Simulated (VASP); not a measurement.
# HfBe13 (Fm-3c) in VASP: electric field gradients with r2SCAN

Aim: the electric field gradients of HfBe13 with r2SCAN.

All numbers are computed with VASP 6.6.1; they aren't measurements. Logs are shortened: lines on timing, memory, paths and dates and some standing lists are left out, and cuts for length are marked.

### 1 The cell of the first run

It takes space group Fm-3c (No. 226, cubic). The conventional cell has a = 9.961 Å, b = 9.961 Å, c = 9.961 Å, α = 90.00°, β = 90.00°, γ = 90.00°. Within 3.8 Å of Hf (site symmetry 432) lie 24 Be at 2.91 Å. Within 2.8 Å of Be (site symmetry m) lie 10 Be at 2.12 to 2.32 Å. Within 2.8 Å of Be (site symmetry m-3) lie 12 Be at 2.12 Å.

### 2 Electric field gradients, r2SCAN

The input, POSCAR:

```
HfBe13
1.0
    0.0000000000      4.9805451053      4.9805451053
    4.9805451053      0.0000000000      4.9805451053
    4.9805451053      4.9805451053      0.0000000000
Hf Be
2 26
Direct
    0.7500000000      0.7500000000      0.7500000000
    0.2500000000      0.2500000000      0.2500000000
    0.5614999600      0.4385000400      0.7939647500
    0.7939647500      0.2060352500      0.5614999600
    0.5000000000      0.5000000000      0.5000000000
    0.0000000000      0.0000000000      0.0000000000
    0.2060352500      0.7939647500      0.4385000400
    0.9385000400      0.2939647500      0.7060352500
    0.7060352500      0.0614999600      0.9385000400
    0.9385000400      0.0614999600      0.2939647500
    0.0614999600      0.9385000400      0.7060352500
    0.0614999600      0.2939647500      0.9385000400
    0.7060352500      0.9385000400      0.2939647500
    0.4385000400      0.7939647500      0.5614999600
    0.5614999600      0.7939647500      0.2060352500
    0.7939647500      0.5614999600      0.4385000400
    0.5614999600      0.2060352500      0.4385000400
    0.7939647500      0.4385000400      0.2060352500
    0.4385000400      0.2060352500      0.7939647500
    0.2060352500      0.5614999600      0.7939647500
    0.2060352500      0.4385000400      0.5614999600
    0.7060352500      0.2939647500      0.0614999600
    0.2939647500      0.9385000400      0.0614999600
    0.2939647500      0.0614999600      0.7060352500
    0.9385000400      0.7060352500      0.0614999600
    0.0614999600      0.7060352500      0.2939647500
    0.2939647500      0.7060352500      0.9385000400
    0.4385000400      0.5614999600      0.2060352500
```

The input, INCAR.step1:

```
SYSTEM = HfBe13
PREC = Accurate
ENCUT = 520
ISMEAR = -1
SIGMA = 0.05
LREAL = Auto
LASPH = .TRUE.
NELM = 100
NBANDS = 56
GGA = PE
ALGO = Normal
EDIFF = 1E-4
LWAVE = .TRUE.
LCHARG = .FALSE.
```

The input, INCAR.step2:

```
SYSTEM = HfBe13
PREC = Accurate
ENCUT = 520
EDIFF = 1E-8
ISMEAR = -1
SIGMA = 0.05
LREAL = Auto
LASPH = .TRUE.
NELM = 100
ALGO = Normal
ISIF = 2
LWAVE = .FALSE.
LCHARG = .FALSE.
METAGGA = R2SCAN
LMIXTAU = .TRUE.
LEFG = .TRUE.
NBANDS = 56
ISTART = 1
```

The input, KPOINTS:

```
Automatic mesh
0
G
  6 6 6
  0 0 0
```

Potentials or basis: VASP PAW PBE potentials, release 64 (Hf_pv, Be).

Command:

```sh
$ cat potpaw_PBE.64/Hf_pv/POTCAR potpaw_PBE.64/Be/POTCAR > POTCAR
$ cp INCAR.step1 INCAR
$ mpirun -np 1 vasp_std > vasp.out
$ cp INCAR.step2 INCAR
$ mpirun -np 1 vasp_std > vasp.out
```

OUTCAR:

```text
SYSTEM = HfBe13
   PREC = Accurate
   ENCUT = 520
   EDIFF = 1E-8
   ISMEAR = -1
   LREAL = Auto
   LASPH = .TRUE.
   NELM = 100
   ISIF = 2
   METAGGA = R2SCAN
   ISTART = 1

 ion  position               nearest neighbor table
   1  0.750  0.750  0.750-   3 2.91   4 2.91   7 2.91   8 2.91   9 2.91  10 2.91  11 2.91  12 2.91
                            13 2.91  14 2.91  15 2.91  16 2.91  17 2.91  18 2.91  19 2.91  20 2.91
   2  0.250  0.250  0.250-   3 2.91   4 2.91   7 2.91   8 2.91   9 2.91  10 2.91  11 2.91  12 2.91
                            13 2.91  14 2.91  15 2.91  16 2.91  17 2.91  18 2.91  19 2.91  20 2.91
   3  0.561  0.439  0.794-   5 2.12  22 2.14  27 2.14   8 2.18   9 2.18  19 2.20  20 2.20  14 2.20
                            16 2.20   4 2.32   1 2.91   2 2.91
   4  0.794  0.206  0.561-   5 2.12  10 2.14  11 2.14   8 2.18   9 2.18  16 2.20  17 2.20  18 2.20
                            19 2.20   3 2.32   1 2.91   2 2.91
   5  0.500  0.500  0.500-   3 2.12   4 2.12   7 2.12  14 2.12  15 2.12  16 2.12  17 2.12  18 2.12
                            19 2.12  20 2.12  21 2.12  28 2.12
   6  0.000  0.000  0.000-   8 2.12   9 2.12  10 2.12  11 2.12  12 2.12  13 2.12  22 2.12  23 2.12
                            24 2.12  25 2.12  26 2.12  27 2.12
   7  0.206  0.794  0.439-   5 2.12  10 2.14  11 2.14  23 2.18  26 2.18  20 2.20  21 2.20  14 2.20
                            15 2.20  28 2.32   1 2.91   2 2.91
   8  0.939  0.294  0.706-   6 2.12  16 2.14  21 2.14   4 2.18   3 2.18  11 2.20  12 2.20  22 2.20
                            24 2.20   9 2.32   1 2.91   2 2.91
   9  0.706  0.061  0.939-   6 2.12  15 2.14  19 2.14   4 2.18   3 2.18  11 2.20  13 2.20  22 2.20
                            25 2.20   8 2.32   1 2.91   2 2.91
  10  0.939  0.061  0.294-   6 2.12   4 2.14   7 2.14  17 2.18  18 2.18  12 2.20  13 2.20  23 2.20
                            26 2.20  22 2.32   1 2.91   2 2.91
  11  0.061  0.939  0.706-   6 2.12   4 2.14   7 2.14  14 2.18  20 2.18   8 2.20   9 2.20  24 2.20
[... 21 lines left out ...]
  22  0.706  0.294  0.061-   6 2.12   3 2.14  28 2.14  18 2.18  17 2.18  13 2.20   8 2.20   9 2.20
                            12 2.20  10 2.32   1 2.91   2 2.91
  23  0.294  0.939  0.061-   6 2.12  15 2.14  19 2.14   7 2.18  28 2.18  12 2.20  24 2.20  27 2.20
                            10 2.20  26 2.32   1 2.91   2 2.91
  24  0.294  0.061  0.706-   6 2.12  14 2.14  17 2.14  19 2.18  21 2.18   8 2.20  11 2.20  23 2.20
                            27 2.20  12 2.32   1 2.91   2 2.91
  25  0.939  0.706  0.061-   6 2.12  18 2.14  20 2.14  15 2.18  16 2.18   9 2.20  11 2.20  26 2.20
                            27 2.20  13 2.32   1 2.91   2 2.91
  26  0.061  0.706  0.294-   6 2.12  16 2.14  21 2.14   7 2.18  28 2.18  13 2.20  25 2.20  27 2.20
                            10 2.20  23 2.32   1 2.91   2 2.91
  27  0.294  0.706  0.939-   6 2.12   3 2.14  28 2.14  20 2.18  14 2.18  24 2.20  25 2.20  26 2.20
                            23 2.20  11 2.32   1 2.91   2 2.91
  28  0.439  0.561  0.206-   5 2.12  22 2.14  27 2.14  26 2.18  23 2.18  15 2.20  17 2.20  18 2.20
                            21 2.20   7 2.32   1 2.91   2 2.91

  LATTYP: Found a face centered cubic cell.
 ALAT       =     9.9610902106

  Lattice vectors:

 A1 = (   0.0000000000,   4.9805451053,   4.9805451053)
 A2 = (   4.9805451053,   0.0000000000,   4.9805451053)
 A3 = (   4.9805451053,   4.9805451053,   0.0000000000)

Analysis of symmetry for initial positions (statically):
=====================================================================
 Subroutine PRICEL returns:
 Original cell was already a primitive cell.

 Routine SETGRP: Setting up the symmetry group for a
 face centered cubic supercell.

 Subroutine GETGRP returns: Found 48 space group operations
 (whereof 24 operations were pure point group operations)
 out of a pool of 48 trial point group operations.

The static configuration has the point symmetry T_h .
 The point group associated with its full space group is O_h .

Analysis of symmetry for dynamics (positions and initial velocities):
=====================================================================
 Subroutine PRICEL returns:
 Original cell was already a primitive cell.

 Routine SETGRP: Setting up the symmetry group for a
 face centered cubic supercell.

 Subroutine GETGRP returns: Found 48 space group operations
 (whereof 24 operations were pure point group operations)
 out of a pool of 48 trial point group operations.

The dynamic configuration has the point symmetry T_h .
 The point group associated with its full space group is O_h .

 Subroutine INISYM returns: Found 48 space group operations
 (whereof 24 operations are pure point group operations),
[... 157 lines left out ...]
   IMIX   =      4    mixing-type and parameters
     AMIX     =   0.40;   BMIX     =  1.00
     AMIX_MAG =   1.60;   BMIX_MAG =  1.00
  volume/ion in A,a.u.               =       8.82        59.55
  Fermi-wavevector in a.u.,A,eV,Ry     =   1.085339  2.050994 16.027132  1.177961
  Thomas-Fermi vector in A             =   2.221450
   LORBIT       =      0    0 simple, 1 ext, 2 COOP (PROOUT), +10 PAW based schemes
   METAGGA = R2SCAN    functional components
   LHFCALC =     F    Hartree Fock is set to
   AEXX    =    0.0000 exact exchange contribution
   IVDW    =     0    specifies the selected vdW correction
   LEPSILON=     F    determine dielectric tensor
   LRPA    =     F    only Hartree local field effects (RPA)
 non-spin polarized calculation
  energy-cutoff  :      520.00
  volume of cell :      247.09
 maximum number of plane-waves:      6710
 NGX is ok and might be reduce to    54
   NGX = 27   NGY = 27   NGZ = 27

 number of electron      72.0000001 magnetization

 Free energy of the ion-electron system (eV)
  ---------------------------------------------------
  ext. energy  EPLUGINS =         0.00000000
  ---------------------------------------------------
  free energy    TOTEN  =      -208.36044485 eV

  energy without entropy =     -208.31718303  energy(sigma->0) =     -208.33881394

 E-fermi :   6.2421     XC(G=0): -11.4522

 val. band max:        6.2358092286   @ k =   0.3333   0.1667   0.0000
 cond. band min:       6.2633437150   @ k =   0.5000   0.3333   0.1667
 fundamental gap:      0.0275344864
 Fermi energy:         6.2420810594

 k-point     1 :       0.0000    0.0000    0.0000
  band No.  band energies     occupation
      1     -25.7289      2.00000
      2     -25.7289      2.00000
      3     -25.7289      2.00000
      4     -25.7257      2.00000
      5     -25.7257      2.00000
      6     -25.7257      2.00000
[... 805 lines left out ...]
     47      10.8790      0.00000
     48      10.9736      0.00000
 [bands above 48 left out]

------------------------ aborting loop because EDIFF is reached ----------------------------------------

  FORCE on cell =-STRESS in cart. coord.  units (eV):
  Direction    XX          YY          ZZ          XY          YZ          ZX
  --------------------------------------------------------------------------------------
  -------------------------------------------------------------------------------------
  Total       -0.6631592     -0.6631592     -0.6631592     -0.0000000      0.0000000     -0.0000000
  in kB       -4.2999929     -4.2999929     -4.2999929     -0.0000000      0.0000000     -0.0000000
  external PRESSURE =      -4.2999929 kB  Pullay stress =       0.0000000 kB

 VOLUME and BASIS-vectors are now :
 -----------------------------------------------------------------------------
  energy-cutoff  :      520.00
  volume of cell :      247.09
      direct lattice vectors                 reciprocal lattice vectors
     0.000000000  4.980545105  4.980545105    -0.100390618  0.100390618  0.100390618
     4.980545105  0.000000000  4.980545105     0.100390618 -0.100390618  0.100390618
     4.980545105  4.980545105  0.000000000     0.100390618  0.100390618 -0.100390618

 POSITION                                       TOTAL-FORCE (eV/Angst)
 -----------------------------------------------------------------------------------
      7.47082      7.47082      7.47082        -0.000000      0.000000     -0.000000
      2.49027      2.49027      2.49027        -0.000000      0.000000     -0.000000
      6.13835      6.75095      4.98055        -0.030897     -0.017126     -0.000000
      3.82274      6.75095      4.98055         0.030897     -0.017126     -0.000000
      4.98055      4.98055      4.98055        -0.000000      0.000000     -0.000000
      0.00000      0.00000      0.00000        -0.000000      0.000000     -0.000000
[... 20 lines left out ...]
      8.19068      6.13835      4.98055         0.017126     -0.030897     -0.000000
      3.82274      3.21014      4.98055         0.030897      0.017126     -0.000000
 -----------------------------------------------------------------------------------
    total drift:                                0.000000      0.000000      0.000000

  FREE ENERGIE OF THE ION-ELECTRON SYSTEM (eV)
  ---------------------------------------------------
  free  energy   TOTEN  =      -208.3604448484 eV

  energy  without entropy=     -208.3171830298  energy(sigma->0) =     -208.33881394

 Electric field gradients (V/A^2)
---------------------------------------------------------------------
 ion       V_xx      V_yy      V_zz      V_xy      V_xz      V_yz
---------------------------------------------------------------------
   1      -0.000     0.000     0.000    -0.000    -0.000    -0.000
   2       0.000    -0.000     0.000    -0.000    -0.000    -0.000
   3       1.088    -1.243     0.155     0.360    -0.000    -0.000
   4       1.088    -1.243     0.155    -0.360    -0.000     0.000
   5       0.000    -0.000     0.000     0.000     0.000     0.000
   6       0.000    -0.000     0.000     0.000     0.000     0.000
[... 20 lines left out ...]
  27      -1.243     1.088     0.155    -0.360     0.000    -0.000
  28       1.088    -1.243     0.155     0.360    -0.000    -0.000
---------------------------------------------------------------------

 Electric field gradients after diagonalization (V/A^2)
 (convention: |V_zz| > |V_xx| > |V_yy|)
----------------------------------------------------------------------
 ion       V_xx      V_yy      V_zz     asymmetry (V_yy - V_xx)/ V_zz
----------------------------------------------------------------------
   1       0.000     0.000    -0.000       0.000
   2       0.000     0.000    -0.000       0.000
   3       1.143     0.155    -1.297       0.762
   4       1.143     0.155    -1.297       0.762
   5      -0.000    -0.000     0.000       0.000
   6      -0.000    -0.000     0.000       0.000
[... 20 lines left out ...]
  27       1.143     0.155    -1.297       0.762
  28       1.143     0.155    -1.297       0.762
----------------------------------------------------------------------

           NMR quadrupolar parameters

 Cq : quadrupolar parameter    Cq=e*Q*V_zz/h
 eta: asymmetry parameters     (V_yy - V_xx)/ V_zz
 Q  : nuclear electric quadrupole moment in mb (millibarn)
----------------------------------------------------------------------
 ion       Cq(MHz)       eta       Q (mb)
----------------------------------------------------------------------
   1      -0.000       0.000       1.000
   2      -0.000       0.000       1.000
   3      -0.003       0.762       1.000
   4      -0.003       0.762       1.000
   5       0.000       0.000       1.000
   6       0.000       0.000       1.000
[... 20 lines left out ...]
  27      -0.003       0.762       1.000
  28      -0.003       0.762       1.000
----------------------------------------------------------------------
```

Run time: 19 min. Hardware: 1 thread of Intel Xeon 6975P-C (Granite Rapids), shared host; peak memory 0.5 GiB.

What came out:

```yaml
Free_energy: -208.3604 eV
Pressure: -0.4 GPa
Largest_force: 0.035 eV/Å
Band_gap_on_the_k_mesh: zero (bands 36 and 37 overlap by 1.08 eV)
Largest_electric_field_gradient_by_atom: Hf +0.0; Be -1.3, -0.0 (each value once) V/Å²
```

Forces on the atoms (eV/Å):
```
Hf   0.000  0.000  0.000
Hf   0.000  0.000  0.000
Be  -0.031 -0.017  0.000
Be   0.031 -0.017  0.000
Be   0.000  0.000  0.000
Be   0.000  0.000  0.000
Be  -0.031  0.017  0.000
Be   0.000  0.017 -0.031
Be   0.000  0.017  0.031
Be  -0.017 -0.031  0.000
Be   0.017  0.031  0.000
Be  -0.031  0.000 -0.017
Be  -0.031  0.000  0.017
Be  -0.017  0.000 -0.031
Be   0.000  0.031 -0.017
Be   0.000 -0.031 -0.017
Be   0.017  0.000  0.031
Be   0.017  0.000 -0.031
Be   0.000 -0.031  0.017
Be  -0.017  0.000  0.031
Be   0.000  0.031  0.017
Be  -0.017  0.031  0.000
Be   0.000 -0.017 -0.031
Be   0.031  0.000 -0.017
Be   0.031  0.000  0.017
Be   0.000 -0.017  0.031
Be   0.017 -0.031  0.000
Be   0.031  0.017  0.000
```

Electric field gradients, principal values (V/Å²):
```tsv
atom	least	middle	greatest (by size)
1 Hf	0.000	0.000	0.000
2 Hf	0.000	0.000	0.000
3 Be	0.155	1.143	-1.297
4 Be	0.155	1.143	-1.297
5 Be	0.000	0.000	0.000
6 Be	0.000	0.000	0.000
7 Be	0.155	1.143	-1.297
8 Be	0.155	1.143	-1.297
9 Be	0.155	1.143	-1.297
10 Be	0.155	1.143	-1.297
11 Be	0.155	1.143	-1.297
12 Be	0.155	1.143	-1.297
13 Be	0.155	1.143	-1.297
14 Be	0.155	1.143	-1.297
15 Be	0.155	1.143	-1.297
16 Be	0.155	1.143	-1.297
17 Be	0.155	1.143	-1.297
18 Be	0.155	1.143	-1.297
19 Be	0.155	1.143	-1.297
20 Be	0.155	1.143	-1.297
21 Be	0.155	1.143	-1.297
22 Be	0.155	1.143	-1.297
23 Be	0.155	1.143	-1.297
24 Be	0.155	1.143	-1.297
25 Be	0.155	1.143	-1.297
26 Be	0.155	1.143	-1.297
27 Be	0.155	1.143	-1.297
28 Be	0.155	1.143	-1.297
```

Caveat: without QUAD_EFG the Cq values of the log hold for a quadrupole moment of 1 mb, not for the nuclei; the PAW data sets were made with another functional, which shifts forces and pressure a little; spin-orbit coupling is left out, which moves the levels of the heavy elements.
